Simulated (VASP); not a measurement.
# HfTaN2 (R-3m) in VASP: single point with PBEsol

Aim: the single point of HfTaN2 with PBEsol.

All numbers are computed with VASP 6.6.1; they aren't measurements. Logs are shortened: lines on timing, memory, paths and dates and some standing lists are left out, and cuts for length are marked.

### Step 1. The cell of the first run

Symmetry: R-3m, No. 166, trigonal system. The conventional cell has a = 3.318 Å, b = 3.318 Å, c = 15.879 Å, α = 90.00°, β = 90.00°, γ = 120.00°. Within 3.4 Å of Hf (site symmetry -3m) lie 6 N at 2.55 Å and 6 Ta at 3.27 Å and 6 Hf at 3.32 Å. Within 2.8 Å of Ta (site symmetry -3m) lie 6 N at 2.14 Å. N (site symmetry 3m) has 3 Ta at 2.14 Å and 3 Hf at 2.55 Å and 3 N at 2.72 Å within 2.8 Å.

### Step 2. Single point, PBEsol (strained and its atoms moved)

The input, INCAR:

```
SYSTEM = HfTaN2
ALGO     = Normal         ! electronic algorithm
EDIFF    = 1E-6           ! SCF threshold, eV
ENCUT    = 520            ! plane-wave cutoff, eV
GGA      = PS             ! functional
ISIF     = 2              ! what is computed and relaxed
ISMEAR   = 0              ! smearing method
LASPH    = .True.         ! aspherical terms in the spheres
LCHARG   = .True.         ! write CHGCAR
LELF     = .True.         ! ELF
LREAL    = .False.        ! projectors in reciprocal space
LVHAR    = .True.       
LWAVE    = .False.        ! write WAVECAR
NBANDS   = 24             ! bands
NELM     = 60             ! most SCF steps
PREC     = Accurate       ! precision mode
SIGMA    = 0.1            ! smearing width, eV
```

The input, KPOINTS:

```
k-points
0
Gamma
  15 15 15
  0 0 0
```

The input, POSCAR:

```
HfTaN2
1.0
    1.6591120273      0.9578887757      5.2929903639
   -1.6591120273      0.9578887757      5.2929903639
    0.0000000000     -1.9157775512      5.2929903639
Hf Ta N
1 1 2
Direct
    0.0000000000      0.0000000000      0.0000000000
    0.5000000000      0.5000000000      0.5000000000
    0.2273447083      0.2273447083      0.2273447083
    0.7726552917      0.7726552917      0.7726552917
```

Potentials or basis: VASP PAW PBE potentials, release 64 (Hf_pv, Ta_pv, N).

On the command line:

```console
$ cat potpaw_PBE.64/Hf_pv/POTCAR potpaw_PBE.64/Ta_pv/POTCAR potpaw_PBE.64/N/POTCAR > POTCAR
$ mpirun -np 1 vasp_std > vasp.out
```

OUTCAR:

```text
SYSTEM = HfTaN2
   EDIFF = 1E-6
   ENCUT = 520
   GGA = PS
   ISIF = 2
   ISMEAR = 0
   LASPH = .True.
   LREAL = .False.
   NELM = 60
   PREC = Accurate

 ion  position               nearest neighbor table
   1  0.000  0.000  0.000-   4 2.55   4 2.55   3 2.55   3 2.55   4 2.55   3 2.55   2 3.27   2 3.27
                             2 3.27   2 3.27   2 3.27   2 3.27
   2  0.500  0.500  0.500-   3 2.14   3 2.14   4 2.14   4 2.14   3 2.14   4 2.14   1 3.27   1 3.27
                             1 3.27   1 3.27   1 3.27   1 3.27
   3  0.227  0.227  0.227-   2 2.14   2 2.14   2 2.14   1 2.55   1 2.55   1 2.55
   4  0.773  0.773  0.773-   2 2.14   2 2.14   2 2.14   1 2.55   1 2.55   1 2.55

  LATTYP: Found a trigonal (rhomboedric) cell.
 ALAT       =     5.6290275020
 COS(alpha) =     0.8262540548

  Lattice vectors:

 A1 = (   1.6591120273,   0.9578887757,   5.2929903639)
 A2 = (  -1.6591120273,   0.9578887757,   5.2929903639)
 A3 = (   0.0000000000,  -1.9157775512,   5.2929903639)

Analysis of symmetry for initial positions (statically):
=====================================================================
 Subroutine PRICEL returns:
 Original cell was already a primitive cell.

 Routine SETGRP: Setting up the symmetry group for a
 trigonal (rhombohedral) supercell.

 Subroutine GETGRP returns: Found 12 space group operations
 (whereof 12 operations were pure point group operations)
 out of a pool of 12 trial point group operations.

The static configuration has the point symmetry D_3d.

Analysis of symmetry for dynamics (positions and initial velocities):
=====================================================================
 Subroutine PRICEL returns:
 Original cell was already a primitive cell.

 Routine SETGRP: Setting up the symmetry group for a
 trigonal (rhombohedral) supercell.

 Subroutine GETGRP returns: Found 12 space group operations
 (whereof 12 operations were pure point group operations)
 out of a pool of 12 trial point group operations.

The dynamic configuration has the point symmetry D_3d.

 Subroutine INISYM returns: Found 12 space group operations
 (whereof 12 operations are pure point group operations),
 and found     1 'primitive' translations

----------------------------------------------------------------------------------------

                                     Primitive cell

  volume of cell :      50.4711

  direct lattice vectors                    reciprocal lattice vectors
[... 86 lines left out ...]
   LNONCOLLINEAR =      F non collinear calculations
   LSORBIT =      F    spin-orbit coupling
   LASPH  =      T    aspherical Exc in radial PAW
   ENCUT  =  520.0 eV  38.22 Ry    6.18 a.u.  10.47 10.47 10.47*2*pi/ulx,y,z
   NELM   =     60;   NELMIN=  2; NELMDL= -5     # of ELM steps
   EDIFF  = 0.1E-05   stopping-criterion for ELM
   LREAL  =      F    real-space projection
   EDIFFG = 0.1E-04   stopping-criterion for IOM
   NSW    =      0    number of steps for IOM
   IBRION =     -1    ionic relax: 0-MD 1-quasi-New 2-CG
   NFREE  =      0    steps in history (QN), initial steepest desc. (CG)
   ISIF   =      2    stress and relaxation
   ISYM   =      2    0-nonsym 1-usesym 2-fastsym
   POTIM  = 0.5000    time-step for ionic-motion
   TEBEG  =    0.0;   TEEND  =   0.0 temperature during run
   PSTRESS=    0.0 pullay stress
   NELECT =      31.0000    total number of electrons
   NUPDOWN=      -1.0000    fix difference up-down
   EMIN   =  10.00;   EMAX   =-10.00  energy-range for DOS
   EFERMI =   0.00;   METHOD = LEGACY
   ISMEAR =     0;   SIGMA  =   0.10  broadening in eV -4-tet -1-fermi 0-gaus
   EFERMI_NEDOS =   21; number of points for ismear=-14 and -15
   IALGO  =     38    algorithm
   IMIX   =      4    mixing-type and parameters
     AMIX     =   0.40;   BMIX     =  1.00
     AMIX_MAG =   1.60;   BMIX_MAG =  1.00
  volume/ion in A,a.u.               =      12.62        85.15
  Fermi-wavevector in a.u.,A,eV,Ry     =   1.391600  2.629742 26.348361  1.936550
  Thomas-Fermi vector in A             =   2.515423
   LORBIT       =      0    0 simple, 1 ext, 2 COOP (PROOUT), +10 PAW based schemes
   GGA     = PS    functional components
   LHFCALC =     F    Hartree Fock is set to
   AEXX    =    0.0000 exact exchange contribution
   IVDW    =     0    specifies the selected vdW correction
   LEPSILON=     F    determine dielectric tensor
   LRPA    =     F    only Hartree local field effects (RPA)
 non-spin polarized calculation
 Gauss-broadening in eV      SIGMA  =   0.10
  energy-cutoff  :      520.00
  volume of cell :       50.47
 maximum number of plane-waves:      1387
 NGX is ok and might be reduce to    42
   NGX = 21   NGY = 21   NGZ = 21

 number of electron      30.9999998 magnetization

 Free energy of the ion-electron system (eV)
  ---------------------------------------------------
  ext. energy  EPLUGINS =         0.00000000
  ---------------------------------------------------
  free energy    TOTEN  =       -44.41411798 eV

  energy without entropy =      -44.40405775  energy(sigma->0) =      -44.40908786

 E-fermi :   7.4035     XC(G=0): -12.5177

 val. band max:        7.3997870578   @ k =   0.4667   0.4667   0.2000
 cond. band min:       7.4187547207   @ k =  -0.3333  -0.4667   0.2000
 fundamental gap:      0.0189676629
 Fermi energy:         7.4034872612

 k-point     1 :       0.0000    0.0000    0.0000
  band No.  band energies     occupation
      1     -28.6292      2.00000
      2     -28.5765      2.00000
      3     -28.5765      2.00000
      4     -24.4902      2.00000
      5     -24.1178      2.00000
      6     -24.1178      2.00000
[... 637 lines left out ...]
     23      11.0076      0.00000
     24      12.5412      0.00000

 [... further k-points ...]
[... 5 lines left out ...]
  --------------------------------------------------------------------------------------
  -------------------------------------------------------------------------------------
  Total       -8.0673260     -8.0673260     -5.0042634      0.0000000     -0.0000000      0.0000000
  in kB     -256.0926059   -256.0926059   -158.8574524      0.0000000     -0.0000000      0.0000000
  external PRESSURE =    -223.6808881 kB  Pullay stress =       0.0000000 kB

 VOLUME and BASIS-vectors are now :
 -----------------------------------------------------------------------------
  energy-cutoff  :      520.00
  volume of cell :       50.47
      direct lattice vectors                 reciprocal lattice vectors
     1.659112027  0.957888776  5.292990364     0.301366027  0.173993757  0.062976373
    -1.659112027  0.957888776  5.292990364    -0.301366027  0.173993757  0.062976373
     0.000000000 -1.915777551  5.292990364     0.000000000 -0.347987514  0.062976373

 POSITION                                       TOTAL-FORCE (eV/Angst)
 -----------------------------------------------------------------------------------
      0.00000      0.00000      0.00000         0.000000      0.000000      0.000000
      0.00000      0.00000      7.93949         0.000000      0.000000     -0.000000
      0.00000      0.00000      3.61000         0.000000      0.000000      3.025186
      0.00000      0.00000     12.26897         0.000000     -0.000000     -3.025186
 -----------------------------------------------------------------------------------
    total drift:                                0.000000      0.000000      0.000000

  FREE ENERGIE OF THE ION-ELECTRON SYSTEM (eV)
  ---------------------------------------------------
  free  energy   TOTEN  =       -44.4141179790 eV

  energy  without entropy=      -44.4040577479  energy(sigma->0) =      -44.40908786
```

Wall time 9.4 min (1 thread of AMD EPYC 7R13 (Zen 3), shared host); peak memory 0.56 GiB.

What came out:

```yaml
Free_energy: -44.4141 eV
Pressure: -22.4 GPa
Largest_force: 3.025 eV/Å
```

Forces on the atoms (eV/Å):
```
Hf   0.000  0.000  0.000
Ta   0.000  0.000  0.000
N    0.000  0.000  3.025
N    0.000  0.000 -3.025
```

Caveat: the cell differs from its parent crystal (strained and its atoms moved); the PAW data sets were made with another functional, which shifts forces and pressure a little; spin-orbit coupling is left out, which moves the levels of the heavy elements.
